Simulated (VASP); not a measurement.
# Ba2ZnBi2 (Ibam) in VASP: single point with PBE

Aim: the single point of Ba2ZnBi2 with PBE.

All numbers are computed with VASP 6.6.1; they aren't measurements. Logs are shortened: lines on timing, memory, paths and dates and some standing lists are left out, and cuts for length are marked.

### Step 1. Starting point

Symmetry: Ibam, No. 72, orthorhombic system. Conventional cell: a = 7.377 Å, b = 14.534 Å, c = 7.191 Å, α = 90.00°, β = 90.00°, γ = 90.00°. Ba (site symmetry m) has 2 Zn at 3.41 Å and 6 Bi at 3.65 to 3.70 Å as nearest neighbours. Around Bi (site symmetry m) lie 2 Zn at 2.89 Å. Around Zn (site symmetry 222) lie 4 Bi at 2.89 Å.

### Step 2. Single point, PBE

Input file INCAR:

```
PREC = Accurate
ENCUT = 520
EDIFF = 1E-6
ISMEAR = -1
SIGMA = 0.1
LREAL = F
LASPH = T
NELM = 100
ALGO = Fast
ISIF = 2
LWAVE = F
LCHARG = F
GGA = PE
NBANDS = 73
```

Input file KPOINTS:

```
Automatic mesh
0
Gamma
  4 4 4
```

Input file POSCAR:

```
Ba2ZnBi2
1.0
    0.0000000000      0.0000000000      7.1914664616
    7.2669789579     -3.6886028676      3.5957332308
    7.2669789579      3.6886028676     -3.5957332308
Ba Bi Zn
4 4 2
Direct
    0.2901306132      0.0757261358      0.6559873622
    0.7098693868      0.9242738642      0.3440126378
    0.2098693868      0.6559873622      0.0757261358
    0.7901306132      0.3440126378      0.9242738642
    0.2899921523      0.8238216671      0.4038059718
    0.7100078477      0.1761783329      0.5961940282
    0.2100078477      0.4038059718      0.8238216671
    0.7899921523      0.5961940282      0.1761783329
    0.2500000000      0.5000000000      0.5000000000
    0.7500000000      0.5000000000      0.5000000000
```

Potentials or basis: VASP PAW PBE potentials, release 64 (Ba_sv, Bi_d, Zn).

Started as:

```console
cat potpaw_PBE.64/Ba_sv/POTCAR potpaw_PBE.64/Bi_d/POTCAR potpaw_PBE.64/Zn/POTCAR > POTCAR
mpirun -np 1 vasp_std > vasp.out
```

OUTCAR:

```text
PREC = Accurate
   ENCUT = 520
   EDIFF = 1E-6
   ISMEAR = -1
   LREAL = F
   LASPH = T
   NELM = 100
   ISIF = 2
   GGA = PE

 ion  position               nearest neighbor table
   1  0.290  0.076  0.656-  10 3.41   9 3.41   7 3.65   6 3.66   6 3.66   5 3.66   8 3.70   8 3.70
                             3 4.75   3 4.75
   2  0.710  0.924  0.344-   9 3.41  10 3.41   8 3.65   5 3.66   5 3.66   6 3.66   7 3.70   7 3.70
                             4 4.75   4 4.75
   3  0.210  0.656  0.076-  10 3.41   9 3.41   5 3.65   8 3.66   8 3.66   7 3.66   6 3.70   6 3.70
                             1 4.75   1 4.75
   4  0.790  0.344  0.924-   9 3.41  10 3.41   6 3.65   7 3.66   7 3.66   8 3.66   5 3.70   5 3.70
                             2 4.75   2 4.75
   5  0.290  0.824  0.404-   9 2.89  10 2.89   3 3.65   2 3.66   2 3.66   1 3.66   4 3.70   4 3.70

   6  0.710  0.176  0.596-  10 2.89   9 2.89   4 3.65   1 3.66   1 3.66   2 3.66   3 3.70   3 3.70

   7  0.210  0.404  0.824-   9 2.89  10 2.89   1 3.65   4 3.66   4 3.66   3 3.66   2 3.70   2 3.70

   8  0.790  0.596  0.176-  10 2.89   9 2.89   2 3.65   3 3.66   3 3.66   4 3.66   1 3.70   1 3.70

   9  0.250  0.500  0.500-   5 2.89   7 2.89   6 2.89   8 2.89   4 3.41   2 3.41   3 3.41   1 3.41

  10  0.750  0.500  0.500-   6 2.89   8 2.89   7 2.89   5 2.89   3 3.41   1 3.41   4 3.41   2 3.41

  LATTYP: Found a body centered orthorhombic cell.
 ALAT       =     7.1914664616
 B/A-ratio  =     1.0258277327
 C/A-ratio  =     2.0210005836

  Lattice vectors:

 A1 = (  -7.2669789579,  -3.6886028676,   3.5957332308)
 A2 = (  -7.2669789579,   3.6886028676,  -3.5957332308)
 A3 = (   7.2669789579,  -3.6886028676,  -3.5957332308)

Analysis of symmetry for initial positions (statically):
=====================================================================
 Subroutine PRICEL returns:
 Original cell was already a primitive cell.

 Routine SETGRP: Setting up the symmetry group for a
 body centered orthorhombic supercell.

 Subroutine GETGRP returns: Found  8 space group operations
 (whereof  4 operations were pure point group operations)
 out of a pool of  8 trial point group operations.

The static configuration has the point symmetry C_2h.
 The point group associated with its full space group is D_2h.

Analysis of symmetry for dynamics (positions and initial velocities):
=====================================================================
 Subroutine PRICEL returns:
 Original cell was already a primitive cell.

 Routine SETGRP: Setting up the symmetry group for a
 body centered orthorhombic supercell.

 Subroutine GETGRP returns: Found  8 space group operations
 (whereof  4 operations were pure point group operations)
 out of a pool of  8 trial point group operations.

The dynamic configuration has the point symmetry C_2h.
 The point group associated with its full space group is D_2h.

 Subroutine INISYM returns: Found  8 space group operations
 (whereof  4 operations are pure point group operations),
 and found     1 'primitive' translations

----------------------------------------------------------------------------------------

                                     Primitive cell

  volume of cell :     385.5345

  direct lattice vectors                    reciprocal lattice vectors
     0.000000000  0.000000000  7.191466462     0.000000000  0.135552679  0.139053697
     7.266978958 -3.688602868  3.595733231     0.068804383 -0.135552679  0.000000000
     7.266978958  3.688602868 -3.595733231     0.068804383  0.135552679  0.000000000

  length of vectors
     7.191466462  8.907528937  8.907528937     0.194191811  0.152015038  0.152015038

  position of ions in fractional coordinates (direct lattice)
     0.290130613  0.075726136  0.655987362
     0.709869387  0.924273864  0.344012638
     0.209869387  0.655987362  0.075726136
     0.790130613  0.344012638  0.924273864
     0.289992152  0.823821667  0.403805972
     0.710007848  0.176178333  0.596194028
     0.210007848  0.403805972  0.823821667
     0.789992152  0.596194028  0.176178333
     0.250000000  0.500000000  0.500000000
     0.750000000  0.500000000  0.500000000

  ion indices of the primitive-cell ions
   primitive index   ion index
                 1           1
                 2           2
                 3           3
                 4           4
                 5           5
                 6           6
                 7           7
                 8           8
                 9           9
                10          10

----------------------------------------------------------------------------------------

 KPOINTS: Automatic mesh

Automatic generation of k-mesh.
 Grid dimensions read from file:
 generate k-points for:    4    4    4

 Generating k-lattice:

  Cartesian coordinates                     Fractional coordinates (reciprocal lattice)
     0.000000000  0.033888170  0.034763424     0.250000000  0.000000000 -0.000000000
     0.017201096 -0.033888170  0.000000000     0.000000000  0.250000000  0.000000000
     0.017201096  0.033888170  0.000000000     0.000000000  0.000000000  0.250000000

  Length of vectors
     0.048547953  0.038003760  0.038003760

  Shift w.r.t. Gamma in fractional coordinates (k-lattice)
     0.000000000  0.000000000  0.000000000

 Subroutine IBZKPT returns following result:
 ===========================================

 Found     18 irreducible k-points:

 Following reciprocal coordinates:
            Coordinates               Weight
  0.000000  0.000000  0.000000      1.000000
  0.250000  0.000000 -0.000000      4.000000
  0.500000  0.000000 -0.000000      2.000000
  0.000000  0.250000 -0.000000      4.000000
  0.250000  0.250000 -0.000000      4.000000
  0.500000  0.250000 -0.000000      8.000000
[... 10 lines left out ...]
  0.500000 -0.250000  0.250000      2.000000
  0.000000  0.500000  0.500000      1.000000
   k-points           NKPTS =     18   k-points in BZ     NKDIM =     18   number of bands    NBANDS=     73
   number of dos      NEDOS =    301   number of ions     NIONS =     10
   total plane-waves  NPLWV = 264600
   dimension x,y,z NGX =    54 NGY =   70 NGZ =   70
   dimension x,y,z NGXF=   108 NGYF=  140 NGZF=  140
   ions per type =               4   4   2
   NGX,Y,Z   is equivalent  to a cutoff of  12.48, 13.06, 13.06 a.u.
   NGXF,Y,Z  is equivalent  to a cutoff of  24.97, 26.13, 26.13 a.u.
 SYSTEM =  unknown system
   PREC   = accura    normal or accurate (medium, high low for compatibility)
   ISTART =      0    job   : 0-new  1-cont  2-samecut
   ICHARG =      2    charge: 1-file 2-atom 10-const
   ISPIN  =      1    spin polarized calculation?
   LNONCOLLINEAR =      F non collinear calculations
   LSORBIT =      F    spin-orbit coupling
   LASPH  =      T    aspherical Exc in radial PAW
   ENCUT  =  520.0 eV  38.22 Ry    6.18 a.u.  13.37 16.56 16.56*2*pi/ulx,y,z
   NELM   =    100;   NELMIN=  2; NELMDL= -5     # of ELM steps
   EDIFF  = 0.1E-05   stopping-criterion for ELM
   LREAL  =      F    real-space projection
   EDIFFG = 0.1E-04   stopping-criterion for IOM
   NSW    =      0    number of steps for IOM
   IBRION =     -1    ionic relax: 0-MD 1-quasi-New 2-CG
   NFREE  =      0    steps in history (QN), initial steepest desc. (CG)
   ISIF   =      2    stress and relaxation
   ISYM   =      2    0-nonsym 1-usesym 2-fastsym
   POTIM  = 0.5000    time-step for ionic-motion
   TEBEG  =    0.0;   TEEND  =   0.0 temperature during run
   PSTRESS=    0.0 pullay stress
   NELECT =     124.0000    total number of electrons
   NUPDOWN=      -1.0000    fix difference up-down
   EMIN   =  10.00;   EMAX   =-10.00  energy-range for DOS
   EFERMI =   0.00;   METHOD = LEGACY
   ISMEAR =    -1;   SIGMA  =   0.10  broadening in eV -4-tet -1-fermi 0-gaus
   EFERMI_NEDOS =   21; number of points for ismear=-14 and -15
   IALGO  =     68    algorithm
   IMIX   =      4    mixing-type and parameters
     AMIX     =   0.40;   BMIX     =  1.00
     AMIX_MAG =   1.60;   BMIX_MAG =  1.00
  volume/ion in A,a.u.               =      38.55       260.17
  Fermi-wavevector in a.u.,A,eV,Ry     =   1.121659  2.119629 17.117757  1.258120
  Thomas-Fermi vector in A             =   2.258314
   LORBIT       =      0    0 simple, 1 ext, 2 COOP (PROOUT), +10 PAW based schemes
   GGA     = PE    functional components
   LHFCALC =     F    Hartree Fock is set to
   AEXX    =    0.0000 exact exchange contribution
   IVDW    =     0    specifies the selected vdW correction
   LEPSILON=     F    determine dielectric tensor
   LRPA    =     F    only Hartree local field effects (RPA)
 non-spin polarized calculation
 RMM-DIIS sequential band-by-band and
  energy-cutoff  :      520.00
  volume of cell :      385.53
 maximum number of plane-waves:     10399
 NGX is ok and might be reduce to    54
   NGX = 27   NGY = 33   NGZ = 33

 number of electron     124.0000016 magnetization

 Free energy of the ion-electron system (eV)
  ---------------------------------------------------
  ext. energy  EPLUGINS =         0.00000000
  ---------------------------------------------------
  free energy    TOTEN  =       -32.92958344 eV

  energy without entropy =      -32.89020419  energy(sigma->0) =      -32.90989381

 E-fermi :   3.5322     XC(G=0):  -8.6797

 val. band max:        3.4773487113   @ k =   0.0000   0.0000   0.0000
 cond. band min:       3.5584586874   @ k =   0.0000   0.5000   0.5000
 fundamental gap:      0.0811099761
 Fermi energy:         3.5321888809

 k-point     1 :       0.0000    0.0000    0.0000
  band No.  band energies     occupation
      1     -24.8282      2.00000
      2     -24.8180      2.00000
      3     -24.8160      2.00000
      4     -24.8152      2.00000
      5     -18.4718      2.00000
      6     -18.4678      2.00000
[... 65 lines left out ...]
     72       6.1355      0.00000
     73       6.2746      0.00000
[... 1290 lines left out ...]
     72       6.5310      0.00000
     73       6.7450      0.00000

------------------------ aborting loop because EDIFF is reached ----------------------------------------

  FORCE on cell =-STRESS in cart. coord.  units (eV):
  Direction    XX          YY          ZZ          XY          YZ          ZX
  --------------------------------------------------------------------------------------
  -------------------------------------------------------------------------------------
  Total        0.5214512      0.5148410      0.6248213     -0.0000000      0.0000000      0.0000000
  in kB        2.1670102      2.1395401      2.5965887     -0.0000000      0.0000000      0.0000000
  external PRESSURE =       2.3010464 kB  Pullay stress =       0.0000000 kB

 VOLUME and BASIS-vectors are now :
 -----------------------------------------------------------------------------
  energy-cutoff  :      520.00
  volume of cell :      385.53
      direct lattice vectors                 reciprocal lattice vectors
     0.000000000  0.000000000  7.191466462     0.000000000  0.135552679  0.139053697
     7.266978958 -3.688602868  3.595733231     0.068804383 -0.135552679  0.000000000
     7.266978958  3.688602868 -3.595733231     0.068804383  0.135552679  0.000000000

 POSITION                                       TOTAL-FORCE (eV/Angst)
 -----------------------------------------------------------------------------------
      5.31735      2.14035     -0.00000        -0.030745      0.036812     -0.000000
      9.21661     -2.14035      7.19147         0.030745     -0.036812     -0.000000
      5.31735     -2.14035      3.59573        -0.030745     -0.036812     -0.000000
      9.21661      2.14035      3.59573         0.030745      0.036812      0.000000
      8.92114     -1.54927      3.59573         0.023513     -0.011690     -0.000000
      5.61281      1.54927      3.59573        -0.023513      0.011690      0.000000
      8.92114      1.54927      0.00000         0.023513      0.011690      0.000000
      5.61281     -1.54927      7.19147        -0.023513     -0.011690     -0.000000
      7.26698      0.00000      1.79787        -0.000000      0.000000      0.000000
      7.26698      0.00000      5.39360        -0.000000      0.000000      0.000000
 -----------------------------------------------------------------------------------
    total drift:                                0.000000     -0.000000      0.000000

  FREE ENERGIE OF THE ION-ELECTRON SYSTEM (eV)
  ---------------------------------------------------
  free  energy   TOTEN  =       -32.9295834404 eV

  energy  without entropy=      -32.8902041869  energy(sigma->0) =      -32.90989381
```

It took 14 min on 1 thread of Intel Xeon 6975P-C (Granite Rapids), shared host; peak memory 0.82 GiB.

What came out:

```
Free energy            : -32.9296 eV
Pressure               : 0.2 GPa
Largest force          : 0.048 eV/Å
Band gap on the k mesh : 0.08 eV, indirect (least direct gap 0.34 eV)
```

Forces in eV/Å, atoms in the order of the input:
```
Ba  -0.031  0.037  0.000
Ba   0.031 -0.037  0.000
Ba  -0.031 -0.037  0.000
Ba   0.031  0.037  0.000
Bi   0.024 -0.012  0.000
Bi  -0.024  0.012  0.000
Bi   0.024  0.012  0.000
Bi  -0.024 -0.012  0.000
Zn   0.000  0.000  0.000
Zn   0.000  0.000  0.000
```

Caveat: spin-orbit coupling is left out, which as a rule narrows the gap of such compounds by several tenths of an eV. A k mesh can miss the band edges.
